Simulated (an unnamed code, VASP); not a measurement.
# Cross-check of NbC (Niobocarbide) between VASP and the unnamed code

Aim: how closely do two programs agree when they are given the same cell, functional and k mesh? The cell is taken from a series of VASP runs on this material, whose earlier steps may have relaxed, scaled or displaced it; both programs get it as it stands.

Method: plane waves, with VASP 6.6.1 beside it; zone-centre phonons at PBE with D3(BJ), in the unnamed code.

**1. The structure**

It takes space group Fm-3m (No. 225, cubic). The conventional cell has a = 4.448 Å, b = 4.448 Å, c = 4.448 Å, α = 90.00°, β = 90.00°, γ = 90.00°. Nearest to Nb lie 6 C at 2.22 Å. Nearest to C lie 6 Nb at 2.22 Å. Farther neighbours are not listed.

Coordinates:

```
Nb C
1.0
     0.00000    2.22378    2.22378
     2.22378    0.00000    2.22378
     2.22378    2.22378    0.00000
Nb C
1 1
Direct
  0.00000 0.00000 0.00000
  0.50000 0.50000 0.50000
```

**2. VASP: zone-centre phonons, PBE with D3(BJ)**

Second derivatives magnify differences that forces hide, and they need a tight electronic threshold.

Lines of VASP's logs that name or quote its potential files are left out.

INCAR reads:

```
SYSTEM = NbC
PREC = Accurate
ENCUT = 520
EDIFF = 1E-08
NELM = 100
ISMEAR = 1
SIGMA = 0.2
LREAL = .FALSE.
ALGO = Normal
GGA = PE
IVDW = 12
NBANDS = 14
LASPH = .TRUE.
LORBIT = 11
LWAVE = .FALSE.
LCHARG = .FALSE.
KPAR = 2
IBRION = 6
NFREE = 2
POTIM = 0.015
ISIF = 2
NSW = 1
```

POSCAR reads:

```
NbC
1.0
    0.0000000000      2.2237787478      2.2237787478
    2.2237787478      0.0000000000      2.2237787478
    2.2237787478      2.2237787478      0.0000000000
Nb C
1 1
Direct
    0.0000000000      0.0000000000      0.0000000000
    0.5000000000      0.5000000000      0.5000000000
```

KPOINTS reads:

```
Automatic mesh
0
Gamma
15 15 15
0 0 0
```

Potentials, in the order of the species: Nb_sv and C (PBE family, release 64).

On the command line:

```console
$ mpirun -np 2 vasp_std
```

Numbers of over 12 decimals in the logs are rounded to 6 here.

The program printed:

```text
[banner, memory and clock lines left out]
running    2 mpi-ranks, on    1 nodes
 distrk:  each k-point on    1 cores,    2 groups
 distr:  one band on    1 cores,    1 groups

 POSCAR found type information on POSCAR NbC
 POSCAR found :  2 types and       2 ions
 LDA part: xc-table for (Slater+PW92), standard interpolation
 POSCAR, INCAR and KPOINTS ok, starting setup
 FFT: planning ... GRIDC
 FFT: planning ... GRID_SOFT
 FFT: planning ... GRID
 WAVECAR not read
 entering main loop
       N       E                     dE             d eps       ncg     rms          rms(c)
DAV:   1     0.140476477459E+03    0.14048E+03   -0.89456E+03  3360   0.121E+03
DAV:   2    -0.169499977736E+02   -0.15743E+03   -0.14928E+03  3990   0.426E+02
DAV:   3    -0.238755740061E+02   -0.69256E+01   -0.66984E+01  4860   0.763E+01
DAV:   4    -0.242788111896E+02   -0.40324E+00   -0.40272E+00  4702   0.181E+01
DAV:   5    -0.242935816373E+02   -0.14770E-01   -0.14767E-01  5086   0.271E+00    0.132E+01
DAV:   6    -0.206320221683E+02    0.36616E+01   -0.98458E+00  5130   0.330E+01    0.360E+00
DAV:   7    -0.205348550639E+02    0.97167E-01   -0.55000E-01  4320   0.817E+00    0.247E+00
DAV:   8    -0.205407791257E+02   -0.59241E-02   -0.17505E-01  5046   0.418E+00    0.160E+00
DAV:   9    -0.205288954705E+02    0.11884E-01   -0.36891E-02  4160   0.174E+00    0.263E-01
DAV:  10    -0.205294433181E+02   -0.54785E-03   -0.20713E-03  4684   0.495E-01    0.632E-02
DAV:  11    -0.205294052799E+02    0.38038E-04   -0.11890E-04  4534   0.103E-01    0.809E-03
DAV:  12    -0.205294036246E+02    0.16553E-05   -0.63465E-06  5132   0.308E-02    0.300E-03
DAV:  13    -0.205294035050E+02    0.11964E-06   -0.88845E-08  4878   0.342E-03    0.148E-03
DAV:  14    -0.205294034796E+02    0.25342E-07   -0.14544E-08  3340   0.137E-03    0.405E-04
DAV:  15    -0.205294034730E+02    0.66789E-08   -0.16279E-09  2400   0.570E-04
   1 F= -.21523361E+02 E0= -.21522478E+02  d E =-.264849E-02
[...]
2 F= -.21522059E+02 E0= -.21521174E+02  d E =-.265387E-02
[...]
3 F= -.21522059E+02 E0= -.21521174E+02  d E =-.265389E-02
[...]
4 F= -.21522059E+02 E0= -.21521174E+02  d E =-.265391E-02
 Finite differences progress:
  Degree of freedom:   2/  2
  Displacement:        1/  2
  Total:               3/  4
 bond charge predicted
       N       E                     dE             d eps       ncg     rms          rms(c)
DAV:   1    -0.205293753660E+02   -0.12751E-02   -0.15106E+00  8064   0.754E+00    0.210E-01
DAV:   2    -0.205285017759E+02    0.87359E-03   -0.90259E-03 11648   0.794E-01    0.106E-01
DAV:   3    -0.205280841838E+02    0.41759E-03   -0.13521E-03  9068   0.301E-01    0.221E-02
DAV:   4    -0.205280988209E+02   -0.14637E-04   -0.15918E-04 10892   0.103E-01    0.178E-02
DAV:   5    -0.205281003600E+02   -0.15391E-05   -0.66432E-06 12144   0.291E-02    0.422E-03
DAV:   6    -0.205281002614E+02    0.98636E-07   -0.67661E-07 11034   0.796E-03    0.181E-03
DAV:   7    -0.205281002470E+02    0.14448E-07   -0.56051E-08  9720   0.287E-03    0.108E-03
DAV:   8    -0.205281002385E+02    0.84940E-08   -0.92848E-09  6066   0.175E-03
   5 F= -.21522059E+02 E0= -.21521174E+02  d E =-.265387E-02
 Finite differences progress:
  Degree of freedom:   2/  2
  Displacement:        2/  2
  Total:               4/  4
```

OUTCAR, selected parts (step 2):

```text
ion  position               nearest neighbor table
   1  0.000  0.000  0.000-   2 2.22   2 2.22   2 2.22   2 2.22   2 2.22   2 2.22
   2  0.500  0.500  0.500-   1 2.22   1 2.22   1 2.22   1 2.22   1 2.22   1 2.22

  LATTYP: Found a face centered cubic cell.
 ALAT       =     4.4475574956

 Subroutine GETGRP returns: Found 48 space group operations
 (whereof 48 operations were pure point group operations)

The static configuration has the point symmetry O_h .

 Found    120 irreducible k-points:

   k-points           NKPTS =    120   k-points in BZ     NKDIM =    120   number of bands    NBANDS=     14

   dimension x,y,z NGX =    24 NGY =   24 NGZ =   24
   dimension x,y,z NGXF=    48 NGYF=   48 NGZF=   48

   ENCUT  =  520.0 eV  38.22 Ry    6.18 a.u.   5.85  5.85  5.85*2*pi/ulx,y,z

   NELECT =      17.0000    total number of electrons

 k-points in reciprocal lattice and weights: Automatic mesh
   0.00000000  0.00000000  0.00000000       0.000
   0.06666667  0.00000000  0.00000000       0.002
   0.13333333  0.00000000  0.00000000       0.002
   0.20000000  0.00000000  0.00000000       0.002
   0.26666667  0.00000000  0.00000000       0.002
   0.33333333  0.00000000  0.00000000       0.002
   0.40000000  0.00000000  0.00000000       0.002
   0.46666667  0.00000000  0.00000000       0.002
   0.06666667  0.06666667  0.00000000       0.002
[...]
-0.33333333  0.46666667  0.20000000       0.007
  -0.26666667  0.46666667  0.20000000       0.007

 Edisp (eV)   -0.99396

 average (electrostatic) potential at core
       1 -76.6327       2 -42.1400

 E-fermi :  12.8221

 k-point     1 :       0.0000    0.0000    0.0000
  band No.  band energies     occupation
    ...
      7      11.4565      2.00000
      8      11.4661      2.00000
      9      12.5255      2.05682
     10      12.5677      2.07027
     11      12.5677      2.07027
     12      13.1667     -0.03510
     13      13.2006     -0.02227
     14      20.5864      0.00000

 k-point     2 :       0.0667    0.0000    0.0000
  band No.  band energies     occupation
    ...
      7      11.2443      2.00000
      8      11.2574      2.00000
      9      11.9629      2.00000
     10      11.9727      2.00000
     11      12.8606      0.68071
     12      14.2021     -0.00000
     13      14.2118     -0.00000
     14      20.7958      0.00000

 k-point     3 :       0.1333    0.0000    0.0000
  band No.  band energies     occupation
    ...
      6       9.9571      2.00000
      7      10.3688      2.00000
      8      10.3769      2.00000
      9      12.1085      2.00001
     10      12.1111      2.00001
     11      13.2686     -0.00703
     12      15.6084     -0.00000
     13      15.6138     -0.00000
     14      21.3241      0.00000

 Edisp (eV)   -0.99396

  Total       0.00933    -0.00252    -0.00252     0.00000     0.00000    -0.00000
  in kB       0.67986    -0.18350    -0.18350     0.00000     0.00000    -0.00000
  external pressure =        0.10 kB  Pullay stress =        0.00 kB

  energy-cutoff  :      520.00
  volume of cell :       21.99
      direct lattice vectors                 reciprocal lattice vectors
     0.000000000  2.223778748  2.223778748    -0.224842512  0.224842512  0.224842512
     2.223778748  0.000000000  2.223778748     0.224842512 -0.224842512  0.224842512
     2.223778748  2.223778748  0.000000000     0.224842512  0.224842512 -0.224842512

 POSITION                                       TOTAL-FORCE (eV/Angst)
 -----------------------------------------------------------------------------------
      0.00000      0.00000      0.00000        -0.173406      0.000000      0.000000
      2.20878      2.22378      2.22378         0.173406      0.000000      0.000000
 -----------------------------------------------------------------------------------
    total drift:                                0.000174     -0.000000     -0.000000

  FREE ENERGIE OF THE ION-ELECTRON SYSTEM (eV)
  ---------------------------------------------------
  free  energy   TOTEN  =       -21.5220587440 eV

  energy  without entropy=      -21.5194048728  energy(sigma->0) =      -21.52117412

 Eigenvectors and eigenvalues of the dynamical matrix
 ----------------------------------------------------

   1 f  =   16.299486 THz   102.412691 2PiTHz  543.692330 cm-1    67.409227 meV
             X         Y         Z           dx          dy          dz
      0.000000  0.000000  0.000000     0.338371   -0.000000   -0.000000
      2.223779  2.223779  2.223779    -0.941013    0.000000   -0.000000

   2 f  =   16.299486 THz   102.412691 2PiTHz  543.692330 cm-1    67.409227 meV
             X         Y         Z           dx          dy          dz
      0.000000  0.000000  0.000000     0.000000   -0.311464    0.132231
      2.223779  2.223779  2.223779     0.000000    0.866184   -0.367737

   3 f  =   16.299486 THz   102.412691 2PiTHz  543.692330 cm-1    67.409227 meV
             X         Y         Z           dx          dy          dz
      0.000000  0.000000  0.000000     0.000000   -0.132231   -0.311464
      2.223779  2.223779  2.223779     0.000000    0.367737    0.866184

   4 f/i=    0.000465 THz     0.002921 2PiTHz    0.015509 cm-1     0.001923 meV
             X         Y         Z           dx          dy          dz
      0.000000  0.000000  0.000000     0.925020   -0.172253    0.013148
      2.223779  2.223779  2.223779     0.332620   -0.061939    0.004728

   5 f/i=    0.000465 THz     0.002921 2PiTHz    0.015509 cm-1     0.001923 meV
             X         Y         Z           dx          dy          dz
      0.000000  0.000000  0.000000    -0.172755   -0.922337    0.070402
      2.223779  2.223779  2.223779    -0.062119   -0.331655    0.025315

   6 f/i=    0.000465 THz     0.002921 2PiTHz    0.015509 cm-1     0.001923 meV
             X         Y         Z           dx          dy          dz
      0.000000  0.000000  0.000000     0.000000    0.071619    0.938284
      2.223779  2.223779  2.223779    -0.000000    0.025753    0.337389

 ELASTIC MODULI CONTR FROM IONIC RELAXATION (kBar)
 Direction    XX          YY          ZZ          XY          YZ          ZX
 --------------------------------------------------------------------------------
 XX           0.0000      0.0000      0.0000      0.0000      0.0000      0.0000
 YY           0.0000      0.0000      0.0000      0.0000      0.0000      0.0000
 ZZ           0.0000      0.0000      0.0000      0.0000      0.0000      0.0000
 XY           0.0000      0.0000      0.0000      0.0000      0.0000      0.0000
 YZ           0.0000      0.0000      0.0000      0.0000      0.0000      0.0000
 ZX           0.0000      0.0000      0.0000      0.0000      0.0000      0.0000
 --------------------------------------------------------------------------------

 total charge
# of ion       s       p       d       tot
------------------------------------------
    1        2.169   6.089   2.410  10.668
    2        0.883   1.546   0.000   2.429
--------------------------------------------------
tot          3.052   7.635   2.410  13.097

[... 3 further parts left out ...]
```

CONTCAR:

```
NbC
   1.00000000000000
     0.0000000000000000    2.2237787478000000    2.2237787478000000
     2.2237787478000000    0.0000000000000000    2.2237787478000000
     2.2237787478000000    2.2237787478000000    0.0000000000000000
  Nb              C
     1     1
Direct
     0.0000000000000000    0.0000000000000000    0.0000000000000000
     0.5033726376814329    0.4966273623185671    0.4966273623185671
```

Dispersion corrections of this kind ignore metallic screening and tend to overbind metals.

**3. The unnamed code: zone-centre phonons, PBE with D3(BJ)**

The unnamed code runs on its default PAW (the set named soft_2) files.

The same cell, functional, mesh and smearing now go to the unnamed code, which takes its cutoff from its data sets.

input.yaml reads:

```yaml
crystal:
  lattice:
    - [0.0, 2.2237787478, 2.2237787478]
    - [2.2237787478, 0.0, 2.2237787478]
    - [2.2237787478, 2.2237787478, 0.0]
  atoms:
    - { symbol: Nb, position: [0.0, 0.0, 0.0] }
    - { symbol: C, position: [0.5, 0.5, 0.5] }
hamiltonian:
  xc: pbe
  pseudopotentials: { kind: paw }
  dispersion: d3bj
kpoints:
  mp_grid: { grid: [15, 15, 15] }
scf:
  occupations: { method: methfessel_paxton, width: 0.2 }
phonons:
  method: dfpt
  qpoints: [[0, 0, 0]]
```

On the command line:

```console
$ dft run input.yaml --threads 4 --pin off --max-ram 9216MiB --backend cpu --events-out ev --progress --plain --runs-dir out
```

The program printed:

```text
Engine: dft, aarch64-unknown-linux-gnu
Pseudopotentials: kind: paw
Pseudopotential: Nb, paw, valence charge 13, recommended cutoff 420 eV (normal), Nb.paw
Pseudopotential: C, paw, valence charge 4, recommended cutoff 420 eV (normal), C.paw
Functional definition: PBE
  parameter kappa = 0.804
  parameter beta = 0.066725
  exchange = pbe_x(kappa = kappa, mu = beta*pi^2/3)
  correlation = pbe_c(beta = beta)
Crystal: 2 atoms, lattice volume = 21.994 Å³
Basis set: ecut = 420 eV, 411 PW (Γ), exchange–correlation on 48×48×48 points (8 copies of the dense FFT grid, shifted against one another)
Bands: 13, of which v1, the nominal top of the filled ones, is band 9 counted from 1 (8 counted from 0)
Symmetry: 48 space group operations
k-points: 288 of 3375 (irreducible under 8 space group operations, time reversal used)
Non-local potential: Nb, projectors of the file, l = 0: 3, l = 1: 2, l = 2: 2, l = 3: 1
Non-local potential: C, projectors of the file, l = 0: 2, l = 1: 2, l = 2: 1
PAW form: soft (Blöchl's): semilocal exchange-correlation on the pseudo side does not see the compensation charge
PAW one-centre angular grid: Nb, 590 points (default); XC on 64 Gauss nodes
PAW one-centre angular grid: C, 110 points (default); XC on 64 Gauss nodes
Initial density: superposition of atomic densities (neutral atoms: chi_scale 0, normalization atom), corrected by the library's trained network
Initial wavefunctions: pseudopotential atomic-orbital guess
Functional: x = pbe(κ = 0.804, μ = 0.219515), c = pbe(β = 0.066725)
SCF iter   1: F=—  HF=-4805.293738 eV  |F-HF|=—  |Δ(HF+E_count)|=         —  Δρ=3.74e-3  dr2=3.67e-3  ethr=1.77e-3  ⟨swp⟩=5.0  Hψ=42747  notcnv=0  defer=12
automatic band count: the SCF goes on with 17 bands, as 13 were too few: the levels above may hold too much charge
preconditioner: auto → none  [metal: Δε(μ)=0.052 eV  Ē_g=14.139 eV  σ=0.200 eV  W_gap=0.22  n_scr=8 (ndim 8)  ℏωp=23.8 eV  f_vac=0.000  D(μ)=1.01/eV (n_scr^D=14)  sad-step TF]
SCF iter   2: F=—  HF=-4805.293411 eV  |F-HF|=—  |Δ(HF+E_count)|=   3.28e-4  S|Δr|=    0.00e0  Δρ=2.73e-3  dr2=2.09e-3  ethr=2.16e-5  ⟨swp⟩=1.3  Hψ=7523  notcnv=0  defer=12
SCF iter   3: F=—  HF=-4805.293037 eV  |F-HF|=—  |Δ(HF+E_count)|=   3.74e-4  S|Δr|=    0.00e0  Δρ=5.21e-4  dr2=7.95e-5  ethr=1.23e-5  ⟨swp⟩=1.5  Hψ=4345  notcnv=0  defer=12
SCF iter   4: F=—  HF=-4805.293018 eV  |F-HF|=—  |Δ(HF+E_count)|=   1.89e-5  S|Δr|=    0.00e0  Δρ=7.21e-5  dr2=5.68e-7  ethr=4.68e-7  ⟨swp⟩=1.9  Hψ=4877  notcnv=0  defer=12
SCF iter   5: F=—  HF=-4805.293019 eV  |F-HF|=—  |Δ(HF+E_count)|=   4.31e-7  S|Δr|=    0.00e0  Δρ=1.84e-5  dr2=3.50e-8  ethr=3.34e-9  ⟨swp⟩=2.5  Hψ=6476  notcnv=0  defer=12
SCF iter   6: F=—  HF=-4805.293019 eV  |F-HF|=—  |Δ(HF+E_count)|=   3.01e-8  S|Δr|=    0.00e0  Δρ=1.24e-6  dr2=1.97e-10  ethr=2.06e-10  ⟨swp⟩=2.1  Hψ=5150  notcnv=0  defer=12
SCF iter   7: F=—  HF=-4805.293019 eV  |F-HF|=—  |Δ(HF+E_count)|=  4.55e-11  S|Δr|=    0.00e0  Δρ=3.11e-7  dr2=2.51e-11  ethr=1.00e-12  ⟨swp⟩=8.4  Hψ=22623  notcnv=0
SCF iter   8: F=-4805.293019 eV  HF=-4805.293019 eV  |F-HF|=9.09e-13  |Δ(HF+E_count)|=  4.55e-12  S|Δr|=    0.00e0  Δρ=7.68e-8  dr2=1.30e-12  ethr=1.00e-12  ⟨swp⟩=4.8  Hψ=12808  notcnv=0
SCF 1 converged in 8 iterations: F = -4805.293019 eV  dr2 = 1.30e-12
  greatest PAW one-centre occupation: 0.998 electrons in one spin orbital (limit 2), on the Nb atom at site 0 (counted from 0), in its partial waves of l = 0
DFPT response loops at Γ: preconditioner auto → Kerker (q_TF=auto, 2.614 Å⁻¹) (partly filled bands, converged f_vac=0.000); β = 1.00, the filter's whole step (`scf.mixing.beta` (0.50) is not read by the response loops under this deck's `scf.mixing.preconditioner`; to damp them name `kerker` or `kerker_dos`, under which they read `scf.mixing.beta`, and type it under 1.00, their step now; both keys bind the ground state too); Broyden in place of MSR1
SCF converged after 8 iterations
Stability not checked: this state was not tested for a lower state beside it, because cold or Methfessel-Paxton smearing, or corrected tetrahedra, fill the levels in a way that the test cannot read (fill_not_monotonic; see scf.lower_state_search)
Free energy (F): -4805.293019 eV
Harris-Foulkes:  -4805.293019 eV  (|F-HF|=9.09e-13)
Internal energy: -4805.290368 eV  (E = F + TS)
E sigma→0 (E₀):  -4805.292356 eV
Entropy (-TS):   -0.002651 eV (-1.325 meV/atom)
Fermi energy:    19.131662 eV
--- Per-component energies (eV) ---
  E_band       = -27.811903
  E_kinetic    = 485.978487
  E_local      = -691.332926  (includes V_loc(G=0)·N_el)
  E_nonlocal   = 143.924103
  E_hartree    = 210.763267
  E_xc         = -225.651929
  E_vxc        = -275.300616  (∫ρ·V_xc dr)
  E_paw        = -3171.424411  (= ΣΔE_a)
  E_vpaw       = -112.607511  (= ΣTr[D̂ρ^β])
  E_aug_tail   = 0.000011  (compensation charges beyond the density's cutoff)
  E_ewald      = -1556.552744
  E_disp       = -0.994226  (pairwise vdW)
  E_smearing   = -0.002651  (= −TS)
  E_closure    = -0.000000  (closes the sum)
  Σ components = -4805.293019   (vs F -4805.293019, Δ=0.00e0)
--- Band table (eV; the first three rows and the last of 288) ---
  k-point 0: bands = [... 5 lower, 17.7755, 17.7755, 17.7755, 18.8645, 18.8645, 18.8645, 19.4785, 19.4785, ... 4 higher]
  k-point 1: bands = [... 5 lower, 17.2498, 17.5617, 17.5617, 18.2742, 18.2742, 19.1686, 20.5098, 20.5098, ... 4 higher]
  k-point 2: bands = [... 5 lower, 16.2742, 16.6790, 16.6790, 18.4192, 18.4192, 19.5777, 21.9153, 21.9153, ... 4 higher]
  k-point 287: bands = [... 5 lower, 14.2229, 14.7192, 14.8031, 20.3692, 20.8943, 22.4559, 24.5155, 24.7222, ... 4 higher]
--- Phonons (Γ-DFPT): 2 representative perturbations + reference, on 288 of 3375 k-points (Σ response iterations 6) ---
  k mesh reduced under 8 symmetry operations, with k and −k counted as one. Each operation leaves every solved perturbation unchanged. A smaller set is not used because it would not reduce the number of displacements times k-points to solve
  ASR residual: 6.341e-5 → 0.000e0 eV/Å²; symmetrization residual: 1.281e-7 eV/Å²
  pairwise dispersion correction: d3bj (s6 = 1.0, s8 = 0.7875, a1 = 0.4289, a2_bohr = 4.4407), with the weights of each atom's references fixed at the reference crystal's, and the forces and stress that the weights' published response gives there kept as a pressure on the atom's counted neighbours (hamiltonian.dispersion)
  ASR residual per site (eV/Å²): 4.45e-5 6.34e-5
  Γ frequencies (cm⁻¹): 0.00 0.00 0.00 545.18 545.18 545.18
  non-analytic LO–TO correction: not included (Born effective charges unavailable; polar crystals: no LO–TO splitting at Γ)
--- Phonons (arbitrary-q DFPT): 1 explicit q-point ---
  q = [0, 0, 0] (of the zone-centre solve; hermiticity 2.20e-8, symmetrization 1.67e-14): -0.00 0.00 0.00 545.18 545.18 545.18
  sum rule: each row above includes the acoustic sum rule's correction from the zone centre's row sums; it moved no ω² by more than (1.20 cm⁻¹)²
```

Elapsed: 5.6 s, on 4 threads of Arm Neoverse V2, shared host; peak memory 0.54 GiB; 20 s of CPU time.

**4. Side by side**

Known differences besides the potentials themselves: the cutoff is 420 eV in the unnamed code and 520 eV in VASP; the unnamed code takes the dispersion share of the force constants at frozen C6 weights, VASP differentiates the full forces; VASP uses finite displacements, the unnamed code perturbation theory. Total energies have different zeros and are not compared.

Both answers:

```tsv
quantity	unnamed code	VASP	difference
optical mode 1 to 3 (cm⁻¹)	545.2	543.7	+0.27 %
```

Modes are paired by rising frequency and degeneracy, not by their patterns, so a pair may still set unlike modes beside each other.

**5. Summary of results**

```
r.m.s. difference of the optical zone-centre modes, each program's sorted by frequency (zone-centre phonons, PBE with D3(BJ)) : 1.5 cm⁻¹
```

In words: The r.m.s. difference of the optical zone-centre modes, each program's sorted by frequency is 1.5 cm⁻¹ (zone-centre phonons, PBE with D3(BJ)). How closely two codes agree says nothing of how well the functional describes the real material.

[Lines on the potential files, build, host, timing and source positions are cut from VASP's logs without a mark.]

[Logs are printed without paths, hosts, clocks, repeated set-up lines and the standing remarks that a program may print on its own settings, such as how far it seeks lower states.]

[Hosts, paths, dates, database ids (printed as entryN), source tags and the programs' standing remarks are cut or masked in the printed files.]
